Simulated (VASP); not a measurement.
# NbRu (Pm-3m) in VASP: a series of runs, part 2 of 2

VASP 6.6.1. Earlier steps stand in the parts before.

### 3 Single point, PBEsol

This run uses another cell than the first one, of 15.74 Å³/atom, 1.026 times its volume.

Input file INCAR:

```
SYSTEM = NbRu
ALGO     = Normal         ! electronic algorithm
EDIFF    = 1E-6           ! SCF threshold, eV
ENCUT    = 500            ! plane-wave cutoff, eV
GGA      = PS             ! functional
GGA_COMPAT= .False.      
ISIF     = 2              ! what is computed and relaxed
ISMEAR   = -1             ! smearing method
LASPH    = .True.         ! aspherical terms in the spheres
LCHARG   = .False.        ! write CHGCAR
LREAL    = .False.        ! projectors in reciprocal space
LWAVE    = .False.        ! write WAVECAR
NBANDS   = 20             ! bands
NELM     = 120            ! most SCF steps
PREC     = Accurate       ! precision mode
SIGMA    = 0.1            ! smearing width, eV
```

Input file KPOINTS:

```
k-points
0
Gamma
  9 9 9
  0 0 0
```

Input file POSCAR:

```
NbRu
1.0
    3.1572424324      0.0000000000      0.0000000000
    0.0000000000      3.1572424324      0.0000000000
    0.0000000000      0.0000000000      3.1572424324
Nb Ru
1 1
Direct
    0.0000000000      0.0000000000      0.0000000000
    0.5000000000      0.5000000000      0.5000000000
```

Potentials or basis: VASP PAW PBE potentials, release 64 (Nb_sv, Ru_pv).

Run with:

```
$ cat potpaw_PBE.64/Nb_sv/POTCAR potpaw_PBE.64/Ru_pv/POTCAR > POTCAR
$ mpirun -np 1 vasp_std > vasp.out
```

OUTCAR:

```text
SYSTEM = NbRu
   EDIFF = 1E-6
   ENCUT = 500
   GGA = PS
   ISIF = 2
   ISMEAR = -1
   LASPH = .True.
   LREAL = .False.
   NELM = 120
   PREC = Accurate

 ion  position               nearest neighbor table
   1  0.000  0.000  0.000-   2 2.73   2 2.73   2 2.73   2 2.73   2 2.73   2 2.73   2 2.73   2 2.73

   2  0.500  0.500  0.500-   1 2.73   1 2.73   1 2.73   1 2.73   1 2.73   1 2.73   1 2.73   1 2.73

  LATTYP: Found a simple cubic cell.
 ALAT       =     3.1572424324

  Lattice vectors:

 A1 = (   3.1572424324,   0.0000000000,   0.0000000000)
 A2 = (   0.0000000000,   3.1572424324,   0.0000000000)
 A3 = (   0.0000000000,   0.0000000000,   3.1572424324)

Analysis of symmetry for initial positions (statically):
=====================================================================
 Subroutine PRICEL returns:
 Original cell was already a primitive cell.

 Routine SETGRP: Setting up the symmetry group for a
 simple cubic supercell.

 Subroutine GETGRP returns: Found 48 space group operations
 (whereof 48 operations were pure point group operations)
 out of a pool of 48 trial point group operations.

The static configuration has the point symmetry O_h .

Analysis of symmetry for dynamics (positions and initial velocities):
=====================================================================
 Subroutine PRICEL returns:
 Original cell was already a primitive cell.

 Routine SETGRP: Setting up the symmetry group for a
 simple cubic supercell.

 Subroutine GETGRP returns: Found 48 space group operations
 (whereof 48 operations were pure point group operations)
 out of a pool of 48 trial point group operations.

The dynamic configuration has the point symmetry O_h .

 Subroutine INISYM returns: Found 48 space group operations
 (whereof 48 operations are pure point group operations),
 and found     1 'primitive' translations

[... 110 lines left out ...]
   EFERMI_NEDOS =   21; number of points for ismear=-14 and -15
   IALGO  =     38    algorithm
   IMIX   =      4    mixing-type and parameters
     AMIX     =   0.40;   BMIX     =  1.00
     AMIX_MAG =   1.60;   BMIX_MAG =  1.00
  volume/ion in A,a.u.               =      15.74       106.19
  Fermi-wavevector in a.u.,A,eV,Ry     =   1.555565  2.939592 32.923138  2.419782
  Thomas-Fermi vector in A             =   2.659488
   LORBIT       =      0    0 simple, 1 ext, 2 COOP (PROOUT), +10 PAW based schemes
   GGA     = PS    functional components
   LHFCALC =     F    Hartree Fock is set to
   AEXX    =    0.0000 exact exchange contribution
   IVDW    =     0    specifies the selected vdW correction
   LEPSILON=     F    determine dielectric tensor
   LRPA    =     F    only Hartree local field effects (RPA)
 non-spin polarized calculation
  energy-cutoff  :      500.00
  volume of cell :       31.47
 maximum number of plane-waves:       812
 NGX is ok and might be reduce to    24
   NGX = 11   NGY = 11   NGZ = 11

 number of electron      26.9999993 magnetization

 Free energy of the ion-electron system (eV)
  ---------------------------------------------------
  ext. energy  EPLUGINS =         0.00000000
  ---------------------------------------------------
  free energy    TOTEN  =       -21.46621575 eV

  energy without entropy =      -21.36705206  energy(sigma->0) =      -21.41663391

 E-fermi :  12.5794     XC(G=0): -13.3751

 val. band max:       12.5687353875   @ k =   0.2222   0.1111   0.0000
 cond. band min:      12.6248975280   @ k =   0.3333   0.3333   0.0000
 fundamental gap:      0.0561621405
 Fermi energy:        12.5793688966

 k-point     1 :       0.0000    0.0000    0.0000
  band No.  band energies     occupation
      1     -42.8750      2.00000
      2     -30.4649      2.00000
      3     -30.4649      2.00000
      4     -30.4649      2.00000
      5     -18.7563      2.00000
      6     -18.7563      2.00000
[... 541 lines left out ...]
     19      17.8769      0.00000
     20      23.2739      0.00000

 [... further k-points ...]

------------------------ aborting loop because EDIFF is reached ----------------------------------------

  FORCE on cell =-STRESS in cart. coord.  units (eV):
  Direction    XX          YY          ZZ          XY          YZ          ZX
  --------------------------------------------------------------------------------------
  -------------------------------------------------------------------------------------
  Total       -0.8200723     -0.8200723     -0.8200723      0.0000000      0.0000000      0.0000000
  in kB      -41.7483112    -41.7483112    -41.7483112      0.0000000      0.0000000      0.0000000
  external PRESSURE =     -41.7483112 kB  Pullay stress =       0.0000000 kB

 VOLUME and BASIS-vectors are now :
 -----------------------------------------------------------------------------
  energy-cutoff  :      500.00
  volume of cell :       31.47
      direct lattice vectors                 reciprocal lattice vectors
     3.157242432  0.000000000  0.000000000     0.316732092  0.000000000  0.000000000
     0.000000000  3.157242432  0.000000000     0.000000000  0.316732092  0.000000000
     0.000000000  0.000000000  3.157242432     0.000000000  0.000000000  0.316732092

 POSITION                                       TOTAL-FORCE (eV/Angst)
 -----------------------------------------------------------------------------------
      0.00000      0.00000      0.00000         0.000000      0.000000      0.000000
      1.57862      1.57862      1.57862         0.000000      0.000000      0.000000
 -----------------------------------------------------------------------------------
    total drift:                                0.000000      0.000000     -0.000000

  FREE ENERGIE OF THE ION-ELECTRON SYSTEM (eV)
  ---------------------------------------------------
  free  energy   TOTEN  =       -21.4662157487 eV

  energy  without entropy=      -21.3670520640  energy(sigma->0) =      -21.41663391
```

stdout:

```text
POSCAR found type information on POSCAR NbRu
 POSCAR found :  2 types and       2 ions
 scaLAPACK will be used
 -----------------------------------------------------------------------------
|                                                                             |
|                                                                             |
|     You enforced a specific xc type in the INCAR file but a different       |
|     I HOPE YOU KNOW WHAT YOU ARE DOING!                                     |
|                                                                             |
 -----------------------------------------------------------------------------

 LDA part: xc-table for (Slater+PW92), standard interpolation
 POSCAR, INCAR and KPOINTS ok, starting setup
 FFT: planning ... GRIDC
 FFT: planning ... GRID_SOFT
 FFT: planning ... GRID
 WAVECAR not read
 entering main loop
```

Run time: 53 s. Hardware: 1 thread of Intel Xeon 8259CL, shared host; peak memory 0.15 GiB.

What came out:

```
Free energy : -21.4662 eV
Pressure    : -4.2 GPa
```

Levels at points of the mesh, in eV from the Fermi level:
| k point | band 10 | band 11 | band 12 | band 13 | band 14 | band 15 | band 16 | band 17 |
| --- | --- | --- | --- | --- | --- | --- | --- | --- |
| (0.00, 0.00, 0.00) | -5.82 | -2.31 | -2.31 | -2.31 | 0.87 | 0.87 | 3.53 | 3.53 |

Caveat: the PAW data sets were made with another functional, which shifts forces and pressure a little.

### 4 Single point, PBEsol

This run uses another cell than the first one, of 16.14 Å³/atom, 1.053 times its volume.

Input file INCAR:

```
SYSTEM = NbRu
ALGO = Normal ; EDIFF = 1E-6
ENCUT = 500 ; GGA = PS
GGA_COMPAT = .FALSE. ; ISIF = 2
ISMEAR = -1 ; LASPH = .TRUE.
LCHARG = .FALSE. ; LREAL = .FALSE.
LWAVE = .FALSE. ; NBANDS = 20
NELM = 120 ; PREC = Accurate
SIGMA = 0.1
```

Input file KPOINTS:

```
k-points
0
G
  9 9 9
  0 0 0
```

Input file POSCAR:

```
NbRu
1.0
    3.1840000000      0.0000000000      0.0000000000
    0.0000000000      3.1840000000      0.0000000000
    0.0000000000      0.0000000000      3.1840000000
Nb Ru
1 1
Direct
    0.0000000000      0.0000000000      0.0000000000
    0.5000000000      0.5000000000      0.5000000000
```

Run with:

```
$ cat potpaw_PBE.64/Nb_sv/POTCAR potpaw_PBE.64/Ru_pv/POTCAR > POTCAR
$ mpirun -np 1 vasp_std > vasp.out
```

It took 39 s on 1 thread of Intel Xeon 8259CL, shared host; peak memory 0.15 GiB.

It converged, with:

- Free energy: -21.4317 eV
- Pressure: -9.8 GPa

Levels at points of the mesh, in eV from the Fermi level:
| k point | band 11 | band 12 | band 13 | band 14 | band 15 | band 16 |
| --- | --- | --- | --- | --- | --- | --- |
| (0.00, 0.00, 0.00) | -2.23 | -2.23 | -2.23 | 0.85 | 0.85 | 3.41 |

Caveat: the PAW data sets were made with another functional, which shifts forces and pressure a little.

### 5 Single point, PBEsol

This run uses another cell than the first one, of 16.54 Å³/atom, 1.079 times its volume.

Input file INCAR:

```
PREC = Accurate ; ENCUT = 500
EDIFF = 1E-6 ; ISMEAR = -1
SIGMA = 0.1 ; LREAL = F
LASPH = T ; NELM = 120
ALGO = Normal ; ISIF = 2
LWAVE = F ; LCHARG = F
GGA = PS ; NBANDS = 20
GGA_COMPAT = F
```

Input file KPOINTS:

```
regular mesh
0
Gamma
  9 9 9
```

Input file POSCAR:

```
NbRu
1.0
    3.2103152429      0.0000000000      0.0000000000
    0.0000000000      3.2103152429      0.0000000000
    0.0000000000      0.0000000000      3.2103152429
Nb Ru
1 1
Direct
    0.0000000000      0.0000000000      0.0000000000
    0.5000000000      0.5000000000      0.5000000000
```

Run with:

```
$ cat potpaw_PBE.64/Nb_sv/POTCAR potpaw_PBE.64/Ru_pv/POTCAR > POTCAR
$ mpirun -np 1 vasp_std > vasp.out
```

Wall time 37 s (1 thread of Intel Xeon 8259CL, shared host); peak memory 0.15 GiB.

Results (log left out):

* Free energy: -21.3705 eV
* Pressure: -14.6 GPa

Levels at points of the mesh, in eV from the Fermi level:
```csv
k point,band 10,band 11,band 12,band 13,band 14,band 15,band 16,band 17
"(0.00, 0.00, 0.00)",-5.42,-2.16,-2.16,-2.16,0.83,0.83,3.29,3.29
```

Caveat: the PAW data sets were made with another functional, which shifts forces and pressure a little.

### 6 Single point, PBEsol

This run uses another cell than the first one, of 16.95 Å³/atom, 1.105 times its volume.

Input file INCAR:

```
SYSTEM = NbRu
  ALGO = Normal
  EDIFF = 1E-6
  ENCUT = 500
  GGA = PS
  GGA_COMPAT = .FALSE.
  ISIF = 2
  ISMEAR = -1
  LASPH = .TRUE.
  LCHARG = .FALSE.
  LREAL = .FALSE.
  LWAVE = .FALSE.
  NBANDS = 20
  NELM = 120
  PREC = Accurate
  SIGMA = 0.1
```

Input file KPOINTS:

```
k-points
0
G
  9 9 9
  0 0 0
```

Input file POSCAR:

```
NbRu
1.0
    3.2362060001      0.0000000000      0.0000000000
    0.0000000000      3.2362060001      0.0000000000
    0.0000000000      0.0000000000      3.2362060001
Nb Ru
1 1
Direct
    0.0000000000      0.0000000000      0.0000000000
    0.5000000000      0.5000000000      0.5000000000
```

Potentials or basis: VASP PAW PBE potentials, release 64 (Nb_sv, Ru_pv).

Run with:

```
$ cat potpaw_PBE.64/Nb_sv/POTCAR potpaw_PBE.64/Ru_pv/POTCAR > POTCAR
$ mpirun -np 1 vasp_std > vasp.out
```

Run time: 36 s. Hardware: 1 thread of Intel Xeon 8259CL, shared host; peak memory 0.15 GiB.

The run converged. Its results:

```
Free energy : -21.2863 eV
Pressure    : -18.9 GPa
```

Levels at points of the mesh, in eV from the Fermi level:
```
           k point  band 11  band 12  band 13  band 14  band 15  band 16
(0.00, 0.00, 0.00)    -2.08    -2.08    -2.08     0.81     0.81     3.18
```

Caveat: the PAW data sets were made with another functional, which shifts forces and pressure a little.

### 7 Summary

| cell | gap on the mesh (eV) | pressure (GPa) |
| --- | --- | --- |
| a = 3.130 Å, 2 atoms | none | 2.3 |
| a = 3.157 Å, 2 atoms | none | -4.2 |
| a = 3.184 Å, 2 atoms | none | -9.8 |
| a = 3.210 Å, 2 atoms | none | -14.6 |
| a = 3.236 Å, 2 atoms | none | -18.9 |

Alike in all rows: task single point; level PBEsol; potentials or basis VASP PAW PBE potentials, release 64 (Nb_sv, Ru_pv); no spin polarisation; k mesh 9 × 9 × 9; cutoff (eV) 500; smearing fermi-dirac 0.1 eV.

Caveats: the PAW data sets were made with another functional, which shifts forces and pressure a little.

Absolute energies hang on the potentials; compare differences alone.
